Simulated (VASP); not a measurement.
# Y2H2C (P-3m1) in VASP: further runs

The runs below take Y2H2C through single point, with r2SCAN.

Everything below comes from runs of VASP 6.6.1. Logs are shortened: lines on timing, memory, paths and dates and some standing lists are left out, and cuts for length are marked.

**1. The cell of the first run**

Symmetry: P-3m1, No. 164, trigonal system. Conventional cell: a = 3.714 Å, b = 3.714 Å, c = 6.083 Å, α = 90.00°, β = 90.00°, γ = 120.00°. Y (site symmetry 3m) has 4 H at 2.36 to 2.37 Å and 3 C at 2.54 Å within 3.1 Å. H (site symmetry 3m) has 4 Y at 2.36 to 2.37 Å and 3 H at 2.53 Å and 3 C at 3.19 Å within 3.2 Å. C (site symmetry -3m) has 6 Y at 2.54 Å and 6 H at 3.19 Å within 3.3 Å.

**2. Single point, r2SCAN**

Contents of POSCAR:

```
Y2H2C
1.0
    3.7138941926      0.0000000029      0.0000000000
   -1.8569470988      3.2163267163      0.0000000000
    0.0000000000      0.0000000000      6.0827957200
Y H C
2 2 1
Direct
    0.3333333333      0.6666666667      0.2226199761
    0.6666666667      0.3333333333      0.7773800239
    0.3333333333      0.6666666667      0.6108676709
    0.6666666667      0.3333333333      0.3891323291
    0.0000000000      0.0000000000      0.0000000000
```

Contents of INCAR.step1:

```
SYSTEM = Y2H2C
PREC = Accurate ; ENCUT = 520
ISMEAR = -1 ; SIGMA = 0.1
LREAL = .False. ; LASPH = .True.
NELM = 100 ; NBANDS = 22
GGA = PE ; ALGO = Normal
EDIFF = 1E-4 ; LWAVE = .True.
LCHARG = .False.
```

Contents of INCAR.step2:

```
SYSTEM = Y2H2C
PREC = Accurate ; ENCUT = 520
EDIFF = 1E-6 ; ISMEAR = -1
SIGMA = 0.1 ; LREAL = .False.
LASPH = .True. ; NELM = 100
ALGO = Normal ; ISIF = 2
LWAVE = .False. ; LCHARG = .False.
METAGGA = R2SCAN ; LMIXTAU = .True.
NBANDS = 22 ; ISTART = 1
```

Contents of KPOINTS:

```
Automatic mesh
0
Gamma
  11 11 6
  0 0 0
```

Potentials or basis: VASP PAW PBE potentials, release 64 (Y_sv, H, C).

Run with:

```
$ cat potpaw_PBE.64/Y_sv/POTCAR potpaw_PBE.64/H/POTCAR potpaw_PBE.64/C/POTCAR > POTCAR
$ cp INCAR.step1 INCAR
$ mpirun -np 1 vasp_std > vasp.out
$ cp INCAR.step2 INCAR
$ mpirun -np 1 vasp_std > vasp.out
```

OUTCAR:

```text
SYSTEM = Y2H2C
   PREC = Accurate
   ENCUT = 520
   EDIFF = 1E-6
   ISMEAR = -1
   LREAL = .False.
   LASPH = .True.
   NELM = 100
   ISIF = 2
   METAGGA = R2SCAN
   ISTART = 1

 ion  position               nearest neighbor table
   1  0.333  0.667  0.223-   3 2.36   4 2.37   4 2.37   4 2.37   5 2.54   5 2.54   5 2.54   2 3.45
                             2 3.45   2 3.45   2 4.00   2 4.00   2 4.00
   2  0.667  0.333  0.777-   4 2.36   3 2.37   3 2.37   3 2.37   5 2.54   5 2.54   5 2.54   1 3.45
                             1 3.45   1 3.45   1 4.00   1 4.00   1 4.00
   3  0.333  0.667  0.611-   1 2.36   2 2.37   2 2.37   2 2.37
   4  0.667  0.333  0.389-   2 2.36   1 2.37   1 2.37   1 2.37
   5  0.000  0.000  0.000-   1 2.54   2 2.54   1 2.54   2 2.54   2 2.54   1 2.54

  LATTYP: Found a hexagonal cell.
 ALAT       =     3.7138941926
 C/A-ratio  =     1.6378484159

  Lattice vectors:

 A1 = (   3.7138941926,   0.0000000029,   0.0000000000)
 A2 = (  -1.8569470988,   3.2163267163,   0.0000000000)
 A3 = (   0.0000000000,   0.0000000000,   6.0827957200)

Analysis of symmetry for initial positions (statically):
=====================================================================
 Subroutine PRICEL returns:
 Original cell was already a primitive cell.

 Routine SETGRP: Setting up the symmetry group for a
 hexagonal supercell.

 Subroutine GETGRP returns: Found 12 space group operations
 (whereof 12 operations were pure point group operations)
 out of a pool of 24 trial point group operations.

The static configuration has the point symmetry D_3d.

Analysis of symmetry for dynamics (positions and initial velocities):
=====================================================================
 Subroutine PRICEL returns:
 Original cell was already a primitive cell.

 Routine SETGRP: Setting up the symmetry group for a
 hexagonal supercell.

 Subroutine GETGRP returns: Found 12 space group operations
 (whereof 12 operations were pure point group operations)
 out of a pool of 24 trial point group operations.

The dynamic configuration has the point symmetry D_3d.

 Subroutine INISYM returns: Found 12 space group operations
 (whereof 12 operations are pure point group operations),
 and found     1 'primitive' translations

----------------------------------------------------------------------------------------

                                     Primitive cell

  volume of cell :      72.6596

  direct lattice vectors                    reciprocal lattice vectors
     3.713894193  0.000000003  0.000000000     0.269259152  0.155456844  0.000000000
    -1.856947099  3.216326716  0.000000000    -0.000000000  0.310913687  0.000000000
     0.000000000  0.000000000  6.082795720     0.000000000  0.000000000  0.164398090

  length of vectors
     3.713894193  3.713894193  6.082795720     0.310913687  0.310913687  0.164398090

  position of ions in fractional coordinates (direct lattice)
     0.333333333  0.666666667  0.222619976
     0.666666667  0.333333333  0.777380024
     0.333333333  0.666666667  0.610867671
     0.666666667  0.333333333  0.389132329
     0.000000000  0.000000000  0.000000000

  ion indices of the primitive-cell ions
   primitive index   ion index
                 1           1
                 2           2
                 3           3
                 4           4
                 5           5

----------------------------------------------------------------------------------------

 KPOINTS: Automatic mesh

Automatic generation of k-mesh.
 Grid dimensions read from file:
 generate k-points for:   11   11    6

 Generating k-lattice:

  Cartesian coordinates                     Fractional coordinates (reciprocal lattice)
     0.024478105  0.014132440  0.000000000     0.090909091  0.000000000  0.000000000
    -0.000000000  0.028264881  0.000000000    -0.000000000  0.090909091  0.000000000
     0.000000000  0.000000000  0.027399682     0.000000000  0.000000000  0.166666667

  Length of vectors
     0.028264881  0.028264881  0.027399682

  Shift w.r.t. Gamma in fractional coordinates (k-lattice)
     0.000000000  0.000000000  0.000000000

 Subroutine IBZKPT returns following result:
 ===========================================

 Found     84 irreducible k-points:

 Following reciprocal coordinates:
            Coordinates               Weight
  0.000000  0.000000  0.000000      1.000000
  0.090909 -0.000000  0.000000      6.000000
  0.181818 -0.000000  0.000000      6.000000
  0.272727 -0.000000  0.000000      6.000000
  0.363636 -0.000000  0.000000      6.000000
  0.454545 -0.000000  0.000000      6.000000
[... 16 lines left out ...]
 -0.000000  0.272727  0.166667      6.000000
  0.363636 -0.000000  0.166667      6.000000
 [... further k-points ...]
   k-points           NKPTS =     84   k-points in BZ     NKDIM =     84   number of bands    NBANDS=     22
   number of dos      NEDOS =    301   number of ions     NIONS =      5
   total plane-waves  NPLWV =  37632
   dimension x,y,z NGX =    28 NGY =   28 NGZ =   48
   dimension x,y,z NGXF=    56 NGYF=   56 NGZF=   96
   ions per type =               2   2   1
   NGX,Y,Z   is equivalent  to a cutoff of  12.53, 12.53, 13.12 a.u.
   NGXF,Y,Z  is equivalent  to a cutoff of  25.07, 25.07, 26.24 a.u.
 SYSTEM =  Y2H2C
   PREC   = accura    normal or accurate (medium, high low for compatibility)
   ISTART =      1    job   : 0-new  1-cont  2-samecut
   ICHARG =      0    charge: 1-file 2-atom 10-const
   ISPIN  =      1    spin polarized calculation?
   LNONCOLLINEAR =      F non collinear calculations
   LSORBIT =      F    spin-orbit coupling
   LASPH  =      T    aspherical Exc in radial PAW
   ENCUT  =  520.0 eV  38.22 Ry    6.18 a.u.   6.91  6.91 11.31*2*pi/ulx,y,z
   NELM   =    100;   NELMIN=  2; NELMDL=  0     # of ELM steps
   EDIFF  = 0.1E-05   stopping-criterion for ELM
   LREAL  =      F    real-space projection
   EDIFFG = 0.1E-04   stopping-criterion for IOM
   NSW    =      0    number of steps for IOM
   IBRION =     -1    ionic relax: 0-MD 1-quasi-New 2-CG
   NFREE  =      0    steps in history (QN), initial steepest desc. (CG)
   ISIF   =      2    stress and relaxation
   ISYM   =      2    0-nonsym 1-usesym 2-fastsym
   POTIM  = 0.5000    time-step for ionic-motion
   TEBEG  =    0.0;   TEEND  =   0.0 temperature during run
   PSTRESS=    0.0 pullay stress
   NELECT =      28.0000    total number of electrons
   NUPDOWN=      -1.0000    fix difference up-down
   EMIN   =  10.00;   EMAX   =-10.00  energy-range for DOS
   EFERMI =   0.00;   METHOD = LEGACY
   ISMEAR =    -1;   SIGMA  =   0.10  broadening in eV -4-tet -1-fermi 0-gaus
   EFERMI_NEDOS =   21; number of points for ismear=-14 and -15
   IALGO  =     38    algorithm
   IMIX   =      4    mixing-type and parameters
     AMIX     =   0.40;   BMIX     =  1.00
     AMIX_MAG =   1.60;   BMIX_MAG =  1.00
  volume/ion in A,a.u.               =      14.53        98.07
  Fermi-wavevector in a.u.,A,eV,Ry     =   1.191324  2.251276 19.310106  1.419253
  Thomas-Fermi vector in A             =   2.327388
   LORBIT       =      0    0 simple, 1 ext, 2 COOP (PROOUT), +10 PAW based schemes
   METAGGA = R2SCAN    functional components
   LHFCALC =     F    Hartree Fock is set to
   AEXX    =    0.0000 exact exchange contribution
   IVDW    =     0    specifies the selected vdW correction
   LEPSILON=     F    determine dielectric tensor
   LRPA    =     F    only Hartree local field effects (RPA)
 non-spin polarized calculation
  energy-cutoff  :      520.00
  volume of cell :       72.66
 maximum number of plane-waves:      1976
   NGX = 13   NGY = 13   NGZ = 23

 number of electron      27.9999999 magnetization

 Free energy of the ion-electron system (eV)
  ---------------------------------------------------
  ext. energy  EPLUGINS =         0.00000000
  ---------------------------------------------------
  free energy    TOTEN  =       -60.86292769 eV

  energy without entropy =      -60.85286318  energy(sigma->0) =      -60.85789544

 E-fermi :   2.9900     XC(G=0): -10.4641

 val. band max:        2.9720235803   @ k =   0.0000   0.0000   0.1667
 cond. band min:       3.0726082936   @ k =   0.0909  -0.0000   0.0000
 fundamental gap:      0.1005847133
 Fermi energy:         2.9900470049

 k-point     1 :       0.0000    0.0000    0.0000
  band No.  band energies     occupation
      1     -40.2537      2.00000
      2     -40.1883      2.00000
      3     -19.9441      2.00000
      4     -19.4412      2.00000
      5     -19.4412      2.00000
      6     -19.3808      2.00000
[... 14 lines left out ...]
     21       7.6868      0.00000
     22       8.8623      0.00000

 k-point     2 :       0.0909   -0.0000    0.0000
  band No.  band energies     occupation
      1     -40.2500      2.00000
      2     -40.1870      2.00000
      3     -19.9304      2.00000
      4     -19.4786      2.00000
      5     -19.4527      2.00000
      6     -19.4027      2.00000
[... 14 lines left out ...]
     21       8.0126      0.00000
     22       9.3182      0.00000

 k-point     3 :       0.1818   -0.0000    0.0000
  band No.  band energies     occupation
      1     -40.2397      2.00000
      2     -40.1835      2.00000
      3     -19.8932      2.00000
      4     -19.5699      2.00000
      5     -19.4810      2.00000
      6     -19.4780      2.00000
[... 14 lines left out ...]
     21       8.6733      0.00000
     22       9.3246      0.00000
[... 476 lines left out ...]
 k-point    23 :      -0.0000    0.2727    0.1667
  band No.  band energies     occupation
      1     -40.2240      2.00000
      2     -40.1814      2.00000
      3     -19.8516      2.00000
      4     -19.6616      2.00000
      5     -19.5782      2.00000
      6     -19.5105      2.00000
[... 14 lines left out ...]
     21       8.9565      0.00000
     22       9.5346      0.00000

 k-point    24 :       0.3636   -0.0000    0.1667
  band No.  band energies     occupation
      1     -40.2100      2.00000
      2     -40.1789      2.00000
      3     -19.8223      2.00000
      4     -19.7983      2.00000
      5     -19.5998      2.00000
      6     -19.5409      2.00000
[... 14 lines left out ...]
     21       8.6622      0.00000
     22       9.6939      0.00000

 [... further k-points ...]
[... 5 lines left out ...]
  --------------------------------------------------------------------------------------
  -------------------------------------------------------------------------------------
  Total       -1.7651842     -1.7651842     -1.5134778     -0.0000000      0.0000000     -0.0000000
  in kB      -38.9231249    -38.9231249    -33.3728826     -0.0000000      0.0000000     -0.0000000
  external PRESSURE =     -37.0730441 kB  Pullay stress =       0.0000000 kB

 VOLUME and BASIS-vectors are now :
 -----------------------------------------------------------------------------
  energy-cutoff  :      520.00
  volume of cell :       72.66
      direct lattice vectors                 reciprocal lattice vectors
     3.713894193  0.000000003  0.000000000     0.269259152  0.155456844  0.000000000
    -1.856947099  3.216326716  0.000000000    -0.000000000  0.310913687  0.000000000
     0.000000000  0.000000000  6.082795720     0.000000000  0.000000000  0.164398090

 POSITION                                       TOTAL-FORCE (eV/Angst)
 -----------------------------------------------------------------------------------
     -0.00000      2.14422      1.35415        -0.000000      0.000000      0.015484
      1.85695      1.07211      4.72864         0.000000     -0.000000     -0.015484
     -0.00000      2.14422      3.71578         0.000000     -0.000000     -0.000944
      1.85695      1.07211      2.36701         0.000000      0.000000      0.000944
      0.00000      0.00000      0.00000         0.000000     -0.000000      0.000000
 -----------------------------------------------------------------------------------
    total drift:                                0.000000     -0.000000     -0.000000

  FREE ENERGIE OF THE ION-ELECTRON SYSTEM (eV)
  ---------------------------------------------------
  free  energy   TOTEN  =       -60.8629276937 eV

  energy  without entropy=      -60.8528631808  energy(sigma->0) =      -60.85789544
```

Wall time 7.4 min (1 thread of Intel Xeon Platinum 8488C (Sapphire Rapids), shared host); peak memory 0.3 GiB.

Results:

```
Free energy            : -60.8629 eV
Pressure               : -3.7 GPa
Largest force          : 0.015 eV/Å
Band gap on the k mesh : zero (bands 14 and 15 overlap by 0.42 eV)
```

Forces on the atoms (eV/Å):
```
Y    0.000  0.000  0.015
Y    0.000  0.000 -0.015
H    0.000  0.000 -0.001
H    0.000  0.000  0.001
C    0.000  0.000  0.000
```

Caveat: the cell stands under tension; the PAW data sets were made with another functional, which shifts forces and pressure a little.

**3. Single point, r2SCAN**

This run uses another cell than the first one, of 14.81 Å³/atom.

Contents of POSCAR:

```
Y2H2C
1.0
    3.7375502101     -0.0000000029      0.0000000000
   -1.8687751026      3.2368134313      0.0000000000
    0.0000000000      0.0000000000      6.1215406900
Y H C
2 2 1
Direct
    0.3333333333      0.6666666667      0.2217232718
    0.6666666667      0.3333333333      0.7782767282
    0.3333333333      0.6666666667      0.6111638777
    0.6666666667      0.3333333333      0.3888361223
    0.0000000000      0.0000000000      0.0000000000
```

Contents of INCAR.step1:

```
PREC = Accurate ; ENCUT = 520
ISMEAR = -1 ; SIGMA = 0.1
LREAL = F ; LASPH = T
NELM = 100 ; NBANDS = 22
GGA = PE ; ALGO = Normal
EDIFF = 1E-4 ; LWAVE = T
LCHARG = F
```

Contents of INCAR.step2:

```
PREC = Accurate ; ENCUT = 520
EDIFF = 1E-6 ; ISMEAR = -1
SIGMA = 0.1 ; LREAL = F
LASPH = T ; NELM = 100
ALGO = Normal ; ISIF = 2
LWAVE = F ; LCHARG = F
METAGGA = R2SCAN ; LMIXTAU = T
NBANDS = 22 ; ISTART = 1
```

Contents of KPOINTS:

```
Automatic mesh
0
Gamma
  11 11 6
```

Potentials or basis: VASP PAW PBE potentials, release 64 (Y_sv, H, C).

Run with:

```
$ cat potpaw_PBE.64/Y_sv/POTCAR potpaw_PBE.64/H/POTCAR potpaw_PBE.64/C/POTCAR > POTCAR
$ cp INCAR.step1 INCAR
$ mpirun -np 1 vasp_std > vasp.out
$ cp INCAR.step2 INCAR
$ mpirun -np 1 vasp_std > vasp.out
```

It took 7.3 min on 1 thread of Intel Xeon Platinum 8488C (Sapphire Rapids), shared host; peak memory 0.3 GiB.

The run converged. Its results:

| Item | Value |
| --- | --- |
| Free energy | -60.8243 eV |
| Pressure | -5.3 GPa |
| Largest force | 0.008 eV/Å |
| Band gap on the k mesh | zero (bands 14 and 15 overlap by 0.38 eV) |

Forces in eV/Å, atoms in the order of the input:
```
Y    0.000  0.000  0.008
Y    0.000  0.000 -0.008
H    0.000  0.000  0.000
H    0.000  0.000  0.000
C    0.000  0.000  0.000
```

Stress tensor (GPa, compression positive):
```
-5.55  0.00  0.00
 0.00 -5.55  0.00
 0.00  0.00 -4.72
```

Levels at points of the mesh, in eV from the Fermi level:
```tsv
k point	band 10	band 11	band 12	band 13	band 14	band 15	band 16	band 17	band 18	band 19
(0.00, 0.00, 0.00)	-5.41	-4.27	-0.85	-0.85	0.47	2.67	2.94	2.94	3.53	3.53
(0.00, 0.00, 0.50)	-6.23	-2.72	-1.52	-0.93	-0.93	2.58	2.58	4.17	4.31	4.51
```

Caveat: the cell stands under tension; the PAW data sets were made with another functional, which shifts forces and pressure a little.
